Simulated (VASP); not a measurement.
# TlPd3 (I4/mmm) in VASP: notebook

Runs on TlPd3. Level: PBEsol. Tasks: relaxation of shape and atoms at fixed volume.

All numbers are computed with VASP 6.6.1; they aren't measurements. Logs are shortened: lines on timing, memory, paths and dates and some standing lists are left out, and cuts for length are marked.

## 1. The cell of the first run

Symmetry: I4/mmm, No. 139, tetragonal system. Conventional cell: a = 4.088 Å, b = 4.088 Å, c = 7.473 Å, α = 90.00°, β = 90.00°, γ = 90.00°. Within 3.8 Å of Tl (site symmetry 4/mmm) lie 14 Pd at 2.77 to 3.74 Å. Within 3.8 Å of Pd (site symmetry -4m2) lie 4 Tl at 2.77 Å and 10 Pd at 2.77 to 3.74 Å. Pd (site symmetry 4/mmm) has 8 Pd at 2.77 Å and 6 Tl at 2.89 to 3.74 Å within 3.8 Å.

## 2. Relaxation of shape and atoms at fixed volume, PBEsol (15.61 Å³/atom)

File INCAR:

```
PREC     = Accurate       # precision mode
ENCUT    = 500            # plane-wave cutoff, eV
EDIFF    = 1E-7           # SCF threshold, eV
ISMEAR   = 0              # smearing method
SIGMA    = 0.1            # smearing width, eV
LREAL    = False          # projectors in reciprocal space
LASPH    = True           # aspherical terms in the spheres
NELM     = 120            # most SCF steps
ALGO     = Normal         # electronic algorithm
ISIF     = 4              # what is computed and relaxed
LWAVE    = False          # write WAVECAR
LCHARG   = False          # write CHGCAR
GGA      = PS             # functional
IBRION   = 2              # ionic algorithm
NSW      = 50             # ionic steps
EDIFFG   = -0.01          # ionic threshold
GGA_COMPAT= False        
NELMIN   = 4
```

File KPOINTS:

```
Automatic mesh
0
Gamma
  14 14 14
```

File POSCAR:

```
TlPd3
1.0
   -2.0441128090      2.0441128090      3.7367399743
    2.0441128090     -2.0441128090      3.7367399743
    2.0441128090      2.0441128090     -3.7367399743
Tl Pd
1 3
Direct
    0.0000000000      0.0000000000      0.0000000000
    0.7500000000      0.2500000000      0.5000000000
    0.2500000000      0.7500000000      0.5000000000
    0.5000000000      0.5000000000      0.0000000000
```

Potentials or basis: VASP PAW PBE potentials, release 64 (Tl_d, Pd).

On the command line:

```console
> cat potpaw_PBE.64/Tl_d/POTCAR potpaw_PBE.64/Pd/POTCAR > POTCAR
> mpirun -np 1 vasp_std > vasp.out
```

OUTCAR:

```text
PREC = Accurate
   ENCUT = 500
   EDIFF = 1E-7
   ISMEAR = 0
   LREAL = False
   LASPH = True
   NELM = 120
   ISIF = 4
   GGA = PS
   IBRION = 2
   NSW = 50
   EDIFFG = -0.01
   NELMIN = 4

 ion  position               nearest neighbor table
   1  0.000  0.000  0.000-   2 2.77   3 2.77   2 2.77   3 2.77   2 2.77   3 2.77   2 2.77   3 2.77
                             4 2.89   4 2.89   4 2.89   4 2.89   4 3.74   4 3.74
   2  0.750  0.250  0.500-   1 2.77   4 2.77   1 2.77   4 2.77   4 2.77   1 2.77   4 2.77   1 2.77
                             3 2.89   3 2.89   3 2.89   3 2.89
   3  0.250  0.750  0.500-   1 2.77   4 2.77   1 2.77   4 2.77   1 2.77   4 2.77   1 2.77   4 2.77
                             2 2.89   2 2.89   2 2.89   2 2.89
   4  0.500  0.500  0.000-   2 2.77   3 2.77   2 2.77   3 2.77   3 2.77   2 2.77   3 2.77   2 2.77
                             1 2.89   1 2.89   1 2.89   1 2.89   1 3.74   1 3.74

  LATTYP: Found a body centered tetragonal cell.
 ALAT       =     4.0882256180
 C/A-ratio  =     1.8280497817

  Lattice vectors:

 A1 = (  -2.0441128090,   2.0441128090,   3.7367399743)
 A2 = (   2.0441128090,  -2.0441128090,   3.7367399743)
 A3 = (   2.0441128090,   2.0441128090,  -3.7367399743)

Analysis of symmetry for initial positions (statically):
=====================================================================
 Subroutine PRICEL returns:
 Original cell was already a primitive cell.

 Routine SETGRP: Setting up the symmetry group for a
 body centered tetragonal supercell.

 Subroutine GETGRP returns: Found 16 space group operations
 (whereof 16 operations were pure point group operations)
 out of a pool of 16 trial point group operations.

The static configuration has the point symmetry D_4h.

Analysis of symmetry for dynamics (positions and initial velocities):
=====================================================================
 Subroutine PRICEL returns:
 Original cell was already a primitive cell.

 Routine SETGRP: Setting up the symmetry group for a
 body centered tetragonal supercell.

 Subroutine GETGRP returns: Found 16 space group operations
 (whereof 16 operations were pure point group operations)
 out of a pool of 16 trial point group operations.

The dynamic configuration has the point symmetry D_4h.

 Subroutine INISYM returns: Found 16 space group operations
 (whereof 16 operations are pure point group operations),
 and found     1 'primitive' translations

----------------------------------------------------------------------------------------

                                     Primitive cell

  volume of cell :      62.4543

  direct lattice vectors                    reciprocal lattice vectors
    -2.044112809  2.044112809  3.736739974     0.000000000  0.244604895  0.133806474
     2.044112809 -2.044112809  3.736739974     0.244604895  0.000000000  0.133806474
     2.044112809  2.044112809 -3.736739974     0.244604895  0.244604895  0.000000000

  length of vectors
     4.724406840  4.724406840  4.724406840     0.278811276  0.278811276  0.345923561

  position of ions in fractional coordinates (direct lattice)
     0.000000000  0.000000000  0.000000000
     0.750000000  0.250000000  0.500000000
     0.250000000  0.750000000  0.500000000
     0.500000000  0.500000000  0.000000000

  ion indices of the primitive-cell ions
   primitive index   ion index
                 1           1
                 2           2
                 3           3
                 4           4

----------------------------------------------------------------------------------------

 KPOINTS: Automatic mesh

Automatic generation of k-mesh.
 Grid dimensions read from file:
 generate k-points for:   14   14   14

 Generating k-lattice:

  Cartesian coordinates                     Fractional coordinates (reciprocal lattice)
     0.000000000  0.017471778  0.009557605     0.071428571  0.000000000  0.000000000
     0.017471778  0.000000000  0.009557605     0.000000000  0.071428571  0.000000000
     0.017471778  0.017471778  0.000000000     0.000000000  0.000000000  0.071428571

  Length of vectors
     0.019915091  0.019915091  0.024708826

  Shift w.r.t. Gamma in fractional coordinates (k-lattice)
     0.000000000  0.000000000  0.000000000

 Subroutine IBZKPT returns following result:
 ===========================================

 Found    244 irreducible k-points:

 Following reciprocal coordinates:
            Coordinates               Weight
  0.000000  0.000000  0.000000      1.000000
  0.071429 -0.000000  0.000000      8.000000
  0.142857  0.000000  0.000000      8.000000
  0.214286  0.000000 -0.000000      8.000000
  0.285714 -0.000000  0.000000      8.000000
  0.357143  0.000000  0.000000      8.000000
[... 16 lines left out ...]
  0.214286  0.142857 -0.000000     16.000000
  0.285714  0.142857 -0.000000     16.000000
 [... further k-points ...]
   k-points           NKPTS =    244   k-points in BZ     NKDIM =    244   number of bands    NBANDS=     25
   number of dos      NEDOS =    301   number of ions     NIONS =      4
   total plane-waves  NPLWV =  46656
   dimension x,y,z NGX =    36 NGY =   36 NGZ =   36
   dimension x,y,z NGXF=    72 NGYF=   72 NGZF=   72
   ions per type =               1   3
   NGX,Y,Z   is equivalent  to a cutoff of  12.67, 12.67, 12.67 a.u.
   NGXF,Y,Z  is equivalent  to a cutoff of  25.34, 25.34, 25.34 a.u.
 SYSTEM =  unknown system
   PREC   = accura    normal or accurate (medium, high low for compatibility)
   ISTART =      0    job   : 0-new  1-cont  2-samecut
   ICHARG =      2    charge: 1-file 2-atom 10-const
   ISPIN  =      1    spin polarized calculation?
   LNONCOLLINEAR =      F non collinear calculations
   LSORBIT =      F    spin-orbit coupling
   LASPH  =      T    aspherical Exc in radial PAW
   ENCUT  =  500.0 eV  36.75 Ry    6.06 a.u.   8.61  8.61  8.61*2*pi/ulx,y,z
   NELM   =    120;   NELMIN=  4; NELMDL= -5     # of ELM steps
   EDIFF  = 0.1E-06   stopping-criterion for ELM
   LREAL  =      F    real-space projection
   EDIFFG = -.1E-01   stopping-criterion for IOM
   NSW    =     50    number of steps for IOM
   IBRION =      2    ionic relax: 0-MD 1-quasi-New 2-CG
   NFREE  =      1    steps in history (QN), initial steepest desc. (CG)
   ISIF   =      4    stress and relaxation
   ISYM   =      2    0-nonsym 1-usesym 2-fastsym
   POTIM  = 0.5000    time-step for ionic-motion
   TEBEG  =    0.0;   TEEND  =   0.0 temperature during run
   PSTRESS=    0.0 pullay stress
   NELECT =      43.0000    total number of electrons
   NUPDOWN=      -1.0000    fix difference up-down
   EMIN   =  10.00;   EMAX   =-10.00  energy-range for DOS
   EFERMI =   0.00;   METHOD = LEGACY
   ISMEAR =     0;   SIGMA  =   0.10  broadening in eV -4-tet -1-fermi 0-gaus
   EFERMI_NEDOS =   21; number of points for ismear=-14 and -15
   IALGO  =     38    algorithm
   IMIX   =      4    mixing-type and parameters
     AMIX     =   0.40;   BMIX     =  1.00
     AMIX_MAG =   1.60;   BMIX_MAG =  1.00
  volume/ion in A,a.u.               =      15.61       105.37
  Fermi-wavevector in a.u.,A,eV,Ry     =   1.445584  2.731758 28.432289  2.089714
  Thomas-Fermi vector in A             =   2.563750
   LORBIT       =      0    0 simple, 1 ext, 2 COOP (PROOUT), +10 PAW based schemes
   GGA     = PS    functional components
   LHFCALC =     F    Hartree Fock is set to
   AEXX    =    0.0000 exact exchange contribution
   IVDW    =     0    specifies the selected vdW correction
   LEPSILON=     F    determine dielectric tensor
   LRPA    =     F    only Hartree local field effects (RPA)
 conjugate gradient relaxation of ions
 non-spin polarized calculation
 Gauss-broadening in eV      SIGMA  =   0.10
  energy-cutoff  :      500.00
  volume of cell :       62.45
 maximum number of plane-waves:      1617
   NGX = 17   NGY = 17   NGZ = 17

 number of electron      43.0000002 magnetization

 Free energy of the ion-electron system (eV)
  ---------------------------------------------------
  ext. energy  EPLUGINS =         0.00000000
  ---------------------------------------------------
  free energy    TOTEN  =       -21.38661349 eV

  energy without entropy =      -21.37905928  energy(sigma->0) =      -21.38283638

 E-fermi :  10.2897     XC(G=0): -13.1989

 val. band max:       10.2801935875   @ k =   0.3571   0.2857   0.0000
 cond. band min:      10.2934241788   @ k =  -0.2857   0.4286   0.2857
 fundamental gap:      0.0132305914
 Fermi energy:        10.2897095354

 k-point     1 :       0.0000    0.0000    0.0000
  band No.  band energies     occupation
      1      -1.1922      2.00000
      2      -1.1682      2.00000
      3      -1.1480      2.00000
      4      -1.1257      2.00000
      5      -1.1257      2.00000
      6       0.5110      2.00000
[... 17 lines left out ...]
     24      16.1973      0.00000
     25      16.1973      0.00000

 k-point     2 :       0.0714   -0.0000    0.0000
  band No.  band energies     occupation
      1      -1.1880      2.00000
      2      -1.1602      2.00000
      3      -1.1431      2.00000
      4      -1.1281      2.00000
      5      -1.1268      2.00000
      6       0.5753      2.00000
[... 17 lines left out ...]
     24      16.0394      0.00000
     25      16.1286      0.00000

 k-point     3 :       0.1429    0.0000    0.0000
  band No.  band energies     occupation
      1      -1.1816      2.00000
      2      -1.1373      2.00000
      3      -1.1313      2.00000
      4      -1.1300      2.00000
      5      -1.1278      2.00000
      6       0.7657      2.00000
[... 552 lines left out ...]
 k-point    23 :       0.2143    0.1429   -0.0000
  band No.  band energies     occupation
      1      -1.1860      2.00000
      2      -1.1450      2.00000
      3      -1.1302      2.00000
      4      -1.1150      2.00000
      5      -1.0683      2.00000
      6       1.4420      2.00000
[... 17 lines left out ...]
     24      13.6357      0.00000
     25      15.3543      0.00000

 k-point    24 :       0.2857    0.1429   -0.0000
  band No.  band energies     occupation
      1      -1.1913      2.00000
      2      -1.1532      2.00000
      3      -1.1226      2.00000
      4      -1.0958      2.00000
      5      -1.0337      2.00000
      6       1.8288      2.00000
[... 17 lines left out ...]
     24      13.7090      0.00000
     25      15.1027      0.00000

 [... further k-points ...]

------------------------ aborting loop because EDIFF is reached ----------------------------------------

  FORCE on cell =-STRESS in cart. coord.  units (eV):
  Direction    XX          YY          ZZ          XY          YZ          ZX
  --------------------------------------------------------------------------------------
  -------------------------------------------------------------------------------------
  Total        2.1441449      2.1441449      2.1825330      0.0000000      0.0000000      0.0000000
  in kB       55.0049949     55.0049949     55.9897865      0.0000000      0.0000000      0.0000000
  external PRESSURE =      55.3332588 kB  Pullay stress =       0.0000000 kB

 VOLUME and BASIS-vectors are now :
 -----------------------------------------------------------------------------
  energy-cutoff  :      500.00
  volume of cell :       62.45
      direct lattice vectors                 reciprocal lattice vectors
    -2.044112809  2.044112809  3.736739974     0.000000000  0.244604895  0.133806474
     2.044112809 -2.044112809  3.736739974     0.244604895  0.000000000  0.133806474
     2.044112809  2.044112809 -3.736739974     0.244604895  0.244604895  0.000000000

 POSITION                                       TOTAL-FORCE (eV/Angst)
 -----------------------------------------------------------------------------------
      0.00000      0.00000      0.00000        -0.000000      0.000000      0.000000
     -0.00000      2.04411      1.86837         0.000000      0.000000     -0.000000
      2.04411     -0.00000      1.86837        -0.000000     -0.000000      0.000000
      0.00000      0.00000      3.73674        -0.000000      0.000000      0.000000
 -----------------------------------------------------------------------------------
    total drift:                               -0.000000      0.000000      0.000000

  FREE ENERGIE OF THE ION-ELECTRON SYSTEM (eV)
  ---------------------------------------------------
  free  energy   TOTEN  =       -21.3866134868 eV

  energy  without entropy=      -21.3790592775  energy(sigma->0) =      -21.38283638

 reached required accuracy - stopping structural energy minimisation
```

Run time: 4.7 min. Hardware: 1 thread of AMD EPYC 9755, shared host; peak memory 0.43 GiB.

Results:

| Quantity | Value |
| --- | --- |
| Free energy | -21.3866 eV |
| Pressure after relaxing | 5.5 GPa |
| Band gap on the k mesh | zero (an odd number of electrons rules out a gap without spin polarisation) |

Stress tensor (GPa, compression positive):
```
5.50 0.00 0.00
0.00 5.50 0.00
0.00 0.00 5.60
```

Final structure:
```
Tl Pd
1.0
    -2.04411    2.04411    3.73674
     2.04411   -2.04411    3.73674
     2.04411    2.04411   -3.73674
Tl Pd
1 3
Direct
  0.00000 0.00000 0.00000
  0.75000 0.25000 0.50000
  0.25000 0.75000 0.50000
  0.50000 0.50000 0.00000
```

Caveat: the PAW data sets were made with another functional, which shifts forces and pressure a little; spin-orbit coupling is left out, which moves the levels of the heavy elements.

## 3. Relaxation of shape and atoms at fixed volume, PBEsol (15.13 Å³/atom)

This run uses another cell than the first one, of 15.13 Å³/atom.

File INCAR:

```
PREC = Accurate
ENCUT = 500
EDIFF = 1E-7
ISMEAR = 0
SIGMA = 0.1
LREAL = False
LASPH = True
NELM = 120
ALGO = Normal
ISIF = 4
LWAVE = False
LCHARG = False
GGA = PS
IBRION = 2
NSW = 50
EDIFFG = -0.01
GGA_COMPAT = False
NELMIN = 4
```

KPOINTS is that of step 2.

File POSCAR:

```
TlPd3
1.0
   -2.0228184187      2.0228184187      3.6978127687
    2.0228184187     -2.0228184187      3.6978127687
    2.0228184187      2.0228184187     -3.6978127687
Tl Pd
1 3
Direct
    0.0000000000      0.0000000000      0.0000000000
    0.7500000000      0.2500000000      0.5000000000
    0.2500000000      0.7500000000      0.5000000000
    0.5000000000      0.5000000000      0.0000000000
```

Potentials or basis: VASP PAW PBE potentials, release 64 (Tl_d, Pd).

On the command line:

```console
> cat potpaw_PBE.64/Tl_d/POTCAR potpaw_PBE.64/Pd/POTCAR > POTCAR
> mpirun -np 1 vasp_std > vasp.out
```

Wall time 18 min (1 thread of Oxide Virtual Turin-like, shared host); peak memory 0.42 GiB.

It converged, with:

```
Free energy               : -21.2800 eV
Energy gained by relaxing : 0.0 meV/atom
Ionic steps               : 3
Pressure after relaxing   : 12.2 GPa
Band gap on the k mesh    : zero (an odd number of electrons rules out a gap without spin polarisation)
```

The path:
```tsv
step	energy change (eV)	largest force (eV/Å)	pressure (GPa)	volume (Å³)
1	0.0000	0.0000	12.21	60.52
2	-0.0001	0.0000	12.21	60.52
3	-0.0001	0.0000	12.21	60.52
```

Final structure:
```yaml
crystal:
  lattice:
    - [-2.01999, 2.01999, 3.70816]
    - [2.01999, -2.01999, 3.70816]
    - [2.01999, 2.01999, -3.70816]
  atoms:
    - { symbol: Tl, position: [0.00000, 0.00000, 0.00000] }
    - { symbol: Pd, position: [0.75000, 0.25000, 0.50000] }
    - { symbol: Pd, position: [0.25000, 0.75000, 0.50000] }
    - { symbol: Pd, position: [0.50000, 0.50000, 0.00000] }
```

Levels at points of the mesh, in eV from the Fermi level:
| k point | band 19 | band 20 | band 21 | band 22 | band 23 | band 24 |
| --- | --- | --- | --- | --- | --- | --- |
| (0.00, 0.00, 0.00) | -0.79 | -0.79 | -0.22 | 2.29 | 4.08 | 6.04 |
| (0.50, 0.00, 0.00) | -1.62 | -1.56 | -0.55 | -0.18 | 3.00 | 4.03 |
| (0.50, 0.50, 0.00) | -0.92 | -0.63 | -0.59 | -0.59 | -0.57 | 1.04 |
| (0.50, 0.50, 0.50) | -0.49 | -0.29 | -0.29 | -0.23 | 0.61 | 0.61 |

Caveat: the PAW data sets were made with another functional, which shifts forces and pressure a little; spin-orbit coupling is left out, which moves the levels of the heavy elements.
